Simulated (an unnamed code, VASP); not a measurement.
# CuF2 (CuF2 monolayer): VASP beside the unnamed code, part 2 of 3

One calculation is typed for both programs; each brings its own data sets. How far apart do they land? The cell is taken from a series of runs on this material, whose earlier steps may have relaxed, scaled, displaced or heated it; both programs get it as it stands.

VASP 6.6.1 and the unnamed code.

So far: The structure; the unnamed code: single point, LDA, DFT+U, pair 1.

## Step 3: VASP: single point, LDA, DFT+U, pair 1

Level of this step: LDA, DFT+U (Cu d 9 eV), spin-polarised from an antiferromagnetic start; plane waves and PAW (Cu, F) (VASP).

The same cell, functional (in two slightly different forms), mesh and smearing now go to VASP, with its own data sets.

Lines of VASP's logs that name or quote its potential files are left out.

File INCAR:

```
SYSTEM = CuF2
PREC = Accurate
ENCUT = 520
EDIFF = 1E-06
NELM = 200
ISMEAR = -1
SIGMA = 0.05
LREAL = .FALSE.
ALGO = Normal
GGA = PW92
NBANDS = 34
ISPIN = 2
MAGMOM = 0.76 -0.76 -0 0 -0 0
LDAU = .TRUE.
LDAUTYPE = 2
LDAUL = 2 -1
LDAUU = 9 0
LDAUJ = 0 0
LDAUPRINT = 1
LASPH = .TRUE.
LMAXMIX = 4
LORBIT = 11
LWAVE = .FALSE.
LCHARG = .FALSE.
ISIF = 2
GGA_COMPAT = .FALSE.
KPAR = 2
```

File POSCAR:

```
CuF2
1.0
    3.7327980000      3.7327980000      0.0000000000
    0.0000000000      7.4655960000      0.0000000000
    0.0000000000      0.0000000000     15.0000000000
Cu F
2 4
Direct
    0.0000000000      0.0000000000      0.5000000000
    0.0000000000      0.5000000000      0.5000000000
    0.5000000000      0.7500000000      0.5000000000
    0.5000000000      0.2500000000      0.5000000000
    0.0000000000      0.2500000000      0.5000000000
    0.0000000000      0.7500000000      0.5000000000
```

File KPOINTS:

```
Automatic mesh
0
Gamma
9 9 1
0 0 0
```

The projector-augmented-wave data sets are Cu and F (LDA family, release 64).

Run with:

```bash
$ mpirun -np 2 vasp_std
```

Numbers of over 12 decimals in the logs are rounded to 6 here.

What it wrote:

```text
[banner, memory and clock lines left out]
running    2 mpi-ranks, on    1 nodes
 distrk:  each k-point on    1 cores,    2 groups
 distr:  one band on    1 cores,    1 groups

 POSCAR found type information on POSCAR CuF
 POSCAR found :  2 types and       6 ions
|                                                                             |
|               ----> ADVICE to this user running VASP <----                  |
|                                                                             |
|     You enforced a specific xc type in the INCAR file but a different       |
|     [... a line on the potential file left out ...]
|     I HOPE YOU KNOW WHAT YOU ARE DOING!                                     |
|                                                                             |

 LDA part: xc-table for (Slater(with rela. corr.)+PW92), standard interpolation
 POSCAR, INCAR and KPOINTS ok, starting setup
 FFT: planning ... GRIDC
 FFT: planning ... GRID_SOFT
 FFT: planning ... GRID
 WAVECAR not read
 entering main loop
       N       E                     dE             d eps       ncg     rms          rms(c)
DAV:   1     0.546054516438E+03    0.54605E+03   -0.19449E+04  2040   0.121E+03
DAV:   2     0.830582373803E+02   -0.46300E+03   -0.42051E+03  2654   0.312E+02
DAV:   3    -0.194645094662E+02   -0.10252E+03   -0.99824E+02  2476   0.177E+02
DAV:   4    -0.242400153260E+02   -0.47755E+01   -0.47661E+01  2644   0.526E+01
DAV:   5    -0.243460358328E+02   -0.10602E+00   -0.10599E+00  2534   0.671E+00    0.133E+01
DAV:   6    -0.221484907615E+02    0.21975E+01   -0.23651E+01  3272   0.122E+02    0.461E+00
DAV:   7    -0.228422187468E+02   -0.69373E+00   -0.62393E+00  3226   0.329E+01    0.385E+00
DAV:   8    -0.228362242257E+02    0.59945E-02   -0.64199E-01  3084   0.179E+01    0.221E+00
DAV:   9    -0.229016394542E+02   -0.65415E-01   -0.25236E-01  3194   0.118E+01    0.131E+00
DAV:  10    -0.228812018415E+02    0.20438E-01   -0.12227E-01  3244   0.888E+00    0.352E-01
DAV:  11    -0.228845657863E+02   -0.33639E-02   -0.38096E-02  2642   0.150E+00    0.170E-01
DAV:  12    -0.228865421178E+02   -0.19763E-02   -0.15213E-03  2920   0.106E+00    0.139E-01
DAV:  13    -0.228873745736E+02   -0.83246E-03   -0.10596E-03  2878   0.446E-01    0.434E-02
DAV:  14    -0.228883557593E+02   -0.98119E-03   -0.10709E-03  2862   0.494E-01    0.868E-02
[...]
DAV:  18    -0.228897157447E+02   -0.38292E-03   -0.11935E-04  2904   0.139E-01    0.169E-02
DAV:  19    -0.228899884733E+02   -0.27273E-03   -0.30391E-05  2902   0.884E-02    0.416E-03
DAV:  20    -0.228901045291E+02   -0.11606E-03   -0.80065E-06  2498   0.303E-02    0.299E-03
DAV:  21    -0.228901722068E+02   -0.67678E-04   -0.29877E-06  1860   0.207E-02    0.911E-04
DAV:  22    -0.228901873201E+02   -0.15113E-04   -0.51882E-07  1474   0.557E-03    0.592E-04
DAV:  23    -0.228901923479E+02   -0.50278E-05   -0.19207E-07  1438   0.433E-03    0.372E-04
DAV:  24    -0.228901954752E+02   -0.31273E-05   -0.15074E-07  1368   0.258E-03    0.322E-04
DAV:  25    -0.228901961192E+02   -0.64398E-06   -0.49015E-08  1460   0.184E-03
   1 F= -.22890196E+02 E0= -.22890196E+02  d E =-.281957E-10  mag=    -0.0000
```

Parts of OUTCAR (step 3):

```text
ion  position               nearest neighbor table
   1  0.000  0.000  0.500-   3 1.87   5 1.87   6 1.87   4 1.87
   2  0.000  0.500  0.500-   4 1.87   5 1.87   6 1.87   3 1.87
   3  0.500  0.750  0.500-   2 1.87   1 1.87
   4  0.500  0.250  0.500-   1 1.87   2 1.87
   5  0.000  0.250  0.500-   1 1.87   2 1.87
   6  0.000  0.750  0.500-   1 1.87   2 1.87

  LATTYP: Found a simple tetragonal cell.
 ALAT       =     5.2789735572
 C/A-ratio  =     2.8414614768

 Subroutine GETGRP returns: Found 16 space group operations
 (whereof 16 operations were pure point group operations)

The static configuration has the point symmetry D_4h.

 Found     15 irreducible k-points:

   k-points           NKPTS =     15   k-points in BZ     NKDIM =     15   number of bands    NBANDS=     34

   dimension x,y,z NGX =    40 NGY =   56 NGZ =  112
   dimension x,y,z NGXF=    80 NGYF=  112 NGZF=  224

   ENCUT  =  520.0 eV  38.22 Ry    6.18 a.u.   9.82 13.88 27.89*2*pi/ulx,y,z

   NELECT =      50.0000    total number of electrons

 k-points in reciprocal lattice and weights: Automatic mesh
   0.00000000  0.00000000  0.00000000       0.012
   0.11111111  0.00000000  0.00000000       0.049
   0.22222222  0.00000000  0.00000000       0.049
   0.33333333  0.00000000  0.00000000       0.049
   0.44444444  0.00000000  0.00000000       0.049
   0.00000000  0.11111111  0.00000000       0.049
   0.22222222  0.11111111  0.00000000       0.099
   0.33333333  0.11111111  0.00000000       0.099
   0.44444444  0.11111111  0.00000000       0.099
[...]
0.44444444  0.33333333  0.00000000       0.099
   0.00000000  0.44444444  0.00000000       0.049

atom =   1  type =  1  l = 2

 onsite density matrix

spin component  1

  0.9944 -0.0000  0.0000  0.0000 -0.0000
 -0.0000  0.9861  0.0000  0.0000 -0.0000
  0.0000  0.0000  0.9797  0.0000 -0.0000
  0.0000  0.0000  0.0000  0.9861 -0.0000
 -0.0000 -0.0000 -0.0000 -0.0000  1.0444

spin component  2

  0.9938  0.0000  0.0000 -0.0000  0.0000
  0.0000  0.9853 -0.0000  0.0000 -0.0000
  0.0000 -0.0000  0.9768 -0.0000 -0.0000
 -0.0000  0.0000 -0.0000  0.9853 -0.0000
  0.0000 -0.0000 -0.0000 -0.0000  0.2120

 occupancies and eigenvectors

  o =  0.2120  v =  0.0000  0.0000  0.0000  0.0000  0.0000  0.0000 -0.0000  0.0000 -0.0000  1.0000      0.0000  0.0000  0.0000  0.0000  0.0000  0.0000  0.0000  0.0000  0.0000  0.0000
  o =  0.9768  v =  0.0000  0.0000  0.0000  0.0000  0.0000  0.0000 -0.0000 -1.0000  0.0000  0.0000      0.0000  0.0000  0.0000  0.0000  0.0000  0.0000  0.0000  0.0000  0.0000  0.0000
  o =  0.9797  v =  0.0000 -0.0000  1.0000  0.0000  0.0000  0.0000  0.0000  0.0000  0.0000  0.0000      0.0000  0.0000  0.0000  0.0000  0.0000  0.0000  0.0000  0.0000  0.0000  0.0000
  o =  0.9853  v =  0.0000  0.0000  0.0000  0.0000  0.0000  0.0000  0.8899 -0.0000  0.4562  0.0000      0.0000  0.0000  0.0000  0.0000  0.0000  0.0000  0.0000  0.0000  0.0000  0.0000
  o =  0.9853  v =  0.0000  0.0000  0.0000  0.0000  0.0000  0.0000 -0.4562  0.0000  0.8899 -0.0000      0.0000  0.0000  0.0000  0.0000  0.0000  0.0000  0.0000  0.0000  0.0000  0.0000
  o =  0.9861  v =  0.0000 -1.0000 -0.0000 -0.0056 -0.0000  0.0000  0.0000  0.0000  0.0000  0.0000      0.0000  0.0000  0.0000  0.0000  0.0000  0.0000  0.0000  0.0000  0.0000  0.0000
  o =  0.9861  v =  0.0000  0.0056  0.0000 -1.0000 -0.0000  0.0000  0.0000  0.0000  0.0000  0.0000      0.0000  0.0000  0.0000  0.0000  0.0000  0.0000  0.0000  0.0000  0.0000  0.0000
  o =  0.9938  v =  0.0000  0.0000  0.0000  0.0000  0.0000  1.0000  0.0000  0.0000  0.0000  0.0000      0.0000  0.0000  0.0000  0.0000  0.0000  0.0000  0.0000  0.0000  0.0000  0.0000
  o =  0.9944  v =  1.0000  0.0000  0.0000  0.0000  0.0000  0.0000  0.0000  0.0000  0.0000  0.0000      0.0000  0.0000  0.0000  0.0000  0.0000  0.0000  0.0000  0.0000  0.0000  0.0000
  o =  1.0444  v =  0.0000  0.0000  0.0000  0.0000 -1.0000  0.0000  0.0000  0.0000  0.0000  0.0000      0.0000  0.0000  0.0000  0.0000  0.0000  0.0000  0.0000  0.0000  0.0000  0.0000

atom =   2  type =  1  l = 2

 onsite density matrix

spin component  1

  0.9938 -0.0000  0.0000  0.0000  0.0000
 -0.0000  0.9853  0.0000  0.0000 -0.0000
  0.0000  0.0000  0.9768 -0.0000  0.0000
  0.0000  0.0000 -0.0000  0.9853 -0.0000
  0.0000 -0.0000  0.0000 -0.0000  0.2120

spin component  2

  0.9944 -0.0000  0.0000  0.0000 -0.0000
 -0.0000  0.9861 -0.0000  0.0000 -0.0000
  0.0000 -0.0000  0.9797  0.0000  0.0000
  0.0000  0.0000  0.0000  0.9861 -0.0000
 -0.0000 -0.0000  0.0000 -0.0000  1.0444

 occupancies and eigenvectors

  o =  0.2120  v =  0.0000  0.0000 -0.0000 -0.0000  1.0000  0.0000  0.0000  0.0000  0.0000  0.0000      0.0000  0.0000  0.0000  0.0000  0.0000  0.0000  0.0000  0.0000  0.0000  0.0000
  o =  0.9768  v =  0.0000 -0.0000 -1.0000  0.0000 -0.0000  0.0000  0.0000  0.0000  0.0000  0.0000      0.0000  0.0000  0.0000  0.0000  0.0000  0.0000  0.0000  0.0000  0.0000  0.0000
  o =  0.9797  v =  0.0000  0.0000  0.0000  0.0000  0.0000  0.0000 -0.0000  1.0000  0.0000 -0.0000      0.0000  0.0000  0.0000  0.0000  0.0000  0.0000  0.0000  0.0000  0.0000  0.0000
  o =  0.9853  v =  0.0000 -0.0990  0.0000 -0.9951  0.0000  0.0000  0.0000  0.0000  0.0000  0.0000      0.0000  0.0000  0.0000  0.0000  0.0000  0.0000  0.0000  0.0000  0.0000  0.0000
  o =  0.9853  v =  0.0000 -0.9951  0.0000  0.0990  0.0000  0.0000  0.0000  0.0000  0.0000  0.0000      0.0000  0.0000  0.0000  0.0000  0.0000  0.0000  0.0000  0.0000  0.0000  0.0000
  o =  0.9861  v =  0.0000  0.0000  0.0000  0.0000  0.0000  0.0000 -0.9910 -0.0000 -0.1342 -0.0000      0.0000  0.0000  0.0000  0.0000  0.0000  0.0000  0.0000  0.0000  0.0000  0.0000
  o =  0.9861  v =  0.0000  0.0000  0.0000  0.0000  0.0000  0.0000  0.1342  0.0000 -0.9910  0.0000      0.0000  0.0000  0.0000  0.0000  0.0000  0.0000  0.0000  0.0000  0.0000  0.0000
  o =  0.9938  v =  1.0000  0.0000  0.0000  0.0000  0.0000  0.0000  0.0000  0.0000  0.0000  0.0000      0.0000  0.0000  0.0000  0.0000  0.0000  0.0000  0.0000  0.0000  0.0000  0.0000
  o =  0.9944  v =  0.0000  0.0000  0.0000  0.0000  0.0000  1.0000  0.0000  0.0000  0.0000  0.0000      0.0000  0.0000  0.0000  0.0000  0.0000  0.0000  0.0000  0.0000  0.0000  0.0000
  o =  1.0444  v =  0.0000  0.0000  0.0000  0.0000  0.0000  0.0000 -0.0000  0.0000  0.0000  1.0000      0.0000  0.0000  0.0000  0.0000  0.0000  0.0000  0.0000  0.0000  0.0000  0.0000

 average (electrostatic) potential at core
       1 -76.8470       2 -76.8470       3 -82.9973       4 -82.9973       5 -82.9973
       6 -82.9973

 E-fermi :  -5.5582

 spin component 1
 k-point     1 :       0.0000    0.0000    0.0000
  band No.  band energies     occupation
    ...
     21      -7.4898      1.00000
     22      -7.4898      1.00000
     23      -7.4113      1.00000
     24      -7.4112      1.00000
     25      -6.6696      1.00000
     26      -2.3827      0.00000
     27      -1.4285      0.00000
     28       0.6260      0.00000
     29       1.3040      0.00000
     30       2.2567      0.00000
    ...

 k-point     2 :       0.1111    0.0000    0.0000
  band No.  band energies     occupation
    ...
     21      -7.5707      1.00000
     22      -7.4940      1.00000
     23      -7.4566      1.00000
     24      -7.4039      1.00000
     25      -6.7464      1.00000
     26      -2.4659      0.00000
     27      -1.2086      0.00000
     28       0.7241      0.00000
     29       1.4417      0.00000
     30       2.2287      0.00000
    ...

 k-point     3 :       0.2222    0.0000    0.0000
  band No.  band energies     occupation
    ...
     21      -7.6189      1.00000
     22      -7.6022      1.00000
     23      -7.5046      1.00000
     24      -7.3855      1.00000
     25      -6.9439      1.00000
     26      -2.7021      0.00000
     27      -0.5977      0.00000
     28       1.0098      0.00000
     29       1.8523      0.00000
     30       2.0266      0.00000
    ...

 k-point     4 :       0.3333    0.0000    0.0000
  band No.  band energies     occupation
    ...
     21      -7.8523      1.00000
     22      -7.5709      1.00000
     23      -7.5166      1.00000
     24      -7.3667      1.00000
     25      -7.1724      1.00000
     26      -2.9894      0.00000
     27       0.2524      0.00000
     28       1.4468      0.00000
     29       1.5458      0.00000
     30       2.0590      0.00000
    ...

 k-point     5 :       0.4444    0.0000    0.0000
  band No.  band energies     occupation
    ...
     21      -8.0726      1.00000
     22      -7.5314      1.00000
     23      -7.5243      1.00000
     24      -7.3762      1.00000
     25      -7.3039      1.00000
     26      -3.1785      0.00000
     27       1.0752      0.00000
     28       1.3350      0.00000
     29       1.8972      0.00000
     30       1.9963      0.00000
    ...

 k-point     6 :       0.0000    0.1111    0.0000
  band No.  band energies     occupation
    ...
     21      -7.5297      1.00000
     22      -7.4941      1.00000
     23      -7.4657      1.00000
     24      -7.3752      1.00000
     25      -6.7084      1.00000
     26      -2.4218      0.00000
     27      -1.3192      0.00000
     28       0.6752      0.00000
     29       1.3729      0.00000
     30       2.2400      0.00000
    ...

  Total       -6.1534172     -6.1534172     -0.1682172      0.0000000      0.0000000     -0.0000000
  in kB      -23.5850451    -23.5850451     -0.6447493      0.0000000      0.0000000     -0.0000000
  external PRESSURE =     -15.9382798 kB  Pullay stress =       0.0000000 kB

  energy-cutoff  :      520.00
  volume of cell :      418.01
      direct lattice vectors                 reciprocal lattice vectors
     3.732798000  3.732798000  0.000000000     0.267895557  0.000000000  0.000000000
     0.000000000  7.465596000  0.000000000    -0.133947779  0.133947779  0.000000000
     0.000000000  0.000000000 15.000000000     0.000000000  0.000000000  0.066666667

 POSITION                                       TOTAL-FORCE (eV/Angst)
 -----------------------------------------------------------------------------------
      0.00000      0.00000      7.50000         0.000000     -0.000000     -0.000000
      0.00000      3.73280      7.50000         0.000000     -0.000000     -0.000000
      1.86640      7.46560      7.50000         0.000000      0.000000      0.000000
      1.86640      3.73280      7.50000        -0.000000     -0.000000     -0.000000
      0.00000      1.86640      7.50000        -0.000000     -0.000000      0.000000
      0.00000      5.59920      7.50000        -0.000000     -0.000000     -0.000000
 -----------------------------------------------------------------------------------
    total drift:                                0.000000      0.000000      0.000000

  FREE ENERGIE OF THE ION-ELECTRON SYSTEM (eV)
  ---------------------------------------------------
  free  energy   TOTEN  =       -22.8901961192 eV

  energy  without entropy=      -22.8901961191  energy(sigma->0) =      -22.89019612

 total charge
# of ion       s       p       d       tot
------------------------------------------
    1        0.321   0.369   9.122   9.812
    2        0.321   0.369   9.122   9.812
    3        1.720   4.354   0.000   6.073
    4        1.720   4.354   0.000   6.073
    5        1.720   4.354   0.000   6.073
    6        1.720   4.354   0.000   6.073
--------------------------------------------------
tot          7.522  18.152  18.244  43.918

 magnetization (x)
# of ion       s       p       d       tot
------------------------------------------
    1       -0.008  -0.005   0.837   0.824
    2        0.008   0.005  -0.837  -0.824
    3        0.000   0.000   0.000   0.000
    4        0.000   0.000   0.000   0.000
    5        0.000   0.000   0.000   0.000
    6        0.000   0.000   0.000   0.000
--------------------------------------------------
tot          0.000   0.000   0.000   0.000

[... 1 further part left out ...]
```

## Step 4: Comparison

Known differences besides the potentials themselves: VASP starts from the moments at which the unnamed code ended; U acts on the PAW sphere in VASP and on atomic orbitals in the unnamed code, so only states and trends compare; the data sets hold 66 valence electrons in the unnamed code (on its default PAW (the set named soft_2) files) and 50 in VASP; the cutoff is 420 eV in the unnamed code and 520 eV in VASP; VASP's log shows a relativistic correction to its local exchange, the unnamed code's none; site moments are counted in spheres of each program's own size. Total energies have different zeros and are not compared.

Both answers:

```
              quantity  unnamed  VASP  difference
gap on the k mesh (eV)   2.800  3.491      -0.691
    moment on Cu1 (μB)    0.76   0.82       -0.07
    moment on Cu2 (μB)   -0.76  -0.82       +0.07
```

A gap on the mesh is an upper bound, since the band edges may lie between its points. Where the cell holds vacuum, a pressure given here is an average over it and none of the material.

## Step 5: Further runs

Further runs change the set-up of one program: the unnamed code's method, potentials or start, or VASP's data sets, cutoff or form of LDA. The table gives the unnamed code less VASP for each quantity, since a change that brings one quantity closer may part another. Site moments also change with the sphere that a data set brings.

```
                                                          run  gap on the k mesh (eV)  moment on Cu1 (μB)  moment on Cu2 (μB)
                                                     as above                   -0.69              -0.067               0.067
VASP with the data sets Cu_sv_GW and F and a cutoff of 610 eV                    -1.3              -0.086               0.086
```

## Step 6: unnamed code: single point, LDA, DFT+U, pair 2

A single point takes one fixed geometry, so differences don't come from the geometry; what else differs is listed under the comparison.

The cell is taken from a series of runs on this material, whose earlier steps may have relaxed, scaled, displaced or heated it; both programs get it as it stands.

File input.yaml:

```yaml
crystal:
  lattice:
    - [3.732798, 0.0, 0.0]
    - [0.0, 7.465596, 0.0]
    - [0.0, 0.0, 15.0]
  atoms:
    - { symbol: Cu, position: [0.0, 0.0, 0.5], spin: 1.0 }
    - { symbol: Cu, position: [0.0, 0.5, 0.5], spin: 1.0 }
    - { symbol: F, position: [0.5, 0.0, 0.5] }
    - { symbol: F, position: [0.5, 0.5, 0.5] }
    - { symbol: F, position: [0.0, 0.25, 0.5] }
    - { symbol: F, position: [0.0, 0.75, 0.5] }
magnetization:
  spin_polarized: true
kpoints:
  mp_grid: { grid: [9, 5, 1] }
hamiltonian:
  xc: lda
  hubbard:
    sites:
      - { species: Cu, l: d, u_eff: 10.5 }
      - { site: 0, l: d, u_eff: 10.5, starting_ns: [{ spin: up, occupation_matrix: cu1_major }, { spin: down, occupation_matrix: cu1_minor }] }
      - { site: 1, l: d, u_eff: 10.5, starting_ns: [{ spin: up, occupation_matrix: cu1_major }, { spin: down, occupation_matrix: cu1_minor }] }
    projectors: ortho-atomic
    occupation_matrices:
      cu1_major:
        matrix:
          - [0.989, 0.0, 0.0, 0.0, 0.0]
          - [0.0, 0.996, 0.0, 0.0, 0.0]
          - [0.0, 0.0, 0.996, 0.0, 0.0]
          - [0.0, 0.0, 0.0, 0.992, 0.0]
          - [0.0, 0.0, 0.0, 0.0, 0.995]
      cu1_minor:
        matrix:
          - [0.988, 0.0, 0.0, 0.0, 0.0]
          - [0.0, 0.997, 0.0, 0.0, 0.0]
          - [0.0, 0.0, 0.997, 0.0, 0.0]
          - [0.0, 0.0, 0.0, 0.186, 0.0]
          - [0.0, 0.0, 0.0, 0.0, 0.996]
scf:
  occupations: { method: fermi_dirac, width: 0.05 }
output:
  eigenvalues: true
```

Run with:

```bash
$ dft run input.yaml --threads 4 --pin off --max-ram 8192MiB --backend cpu --events-out ev --progress --plain --runs-dir out
```

What it wrote:

```text
[...]
Crystal: 6 atoms, lattice volume = 418.013 Å³
Basis set: ecut = 420 eV, 8143 PW (Γ)
Bands: 41, of which v1, the nominal top of the filled ones, is band 33 counted from 1 (32 counted from 0)
Symmetry: 16 space group operations
[...]
k-points: 15 of 45
[...]
Starting moments: Σ|m| = 2 μB on 2 of 6 sites
[...]
k-point 1 ↑: bands = [... 29 lower, -7.0272, -6.9198, -6.8600, -6.7963, -6.7279, -0.7288, 1.3510, 1.3556, ... 4 higher]
  k-point 2 ↑: bands = [... 29 lower, -7.0077, -7.0025, -6.9627, -6.7761, -6.7500, -0.2104, 0.5343, 1.5689, ... 4 higher]
  k-point 14 ↓: bands = [... 29 lower, -6.7477, -6.3928, -6.2012, -2.0805, -1.5670, 2.2321, 2.5523, 2.6311, ... 4 higher]
Occupation matrices written to <dir>
[key lines of the parts left out:]
SCF converged after 14 iterations
Magnetization: 2.0000 μB (34.0000 up, 32.0000 down)
Free energy (F): -16279.491284 eV
Fermi energy:    -4.489556 eV
```

Wall time 9.2 s (4 threads of Arm Neoverse V2, shared host); peak memory 0.96 GiB.

[end of part 2 of 3]

[Lines on the potential files, build, host, timing and source positions are cut from VASP's logs without a mark.]

[Logs are printed without paths, hosts, clocks, repeated set-up lines and the standing remarks that a program may print on its own settings, such as how far it seeks lower states.]

[Hosts, paths, dates, database ids (printed as entryN), source tags and the programs' standing remarks are cut or masked in the printed files.]

[VASP runs that did not converge can be left out without a line of their own.]
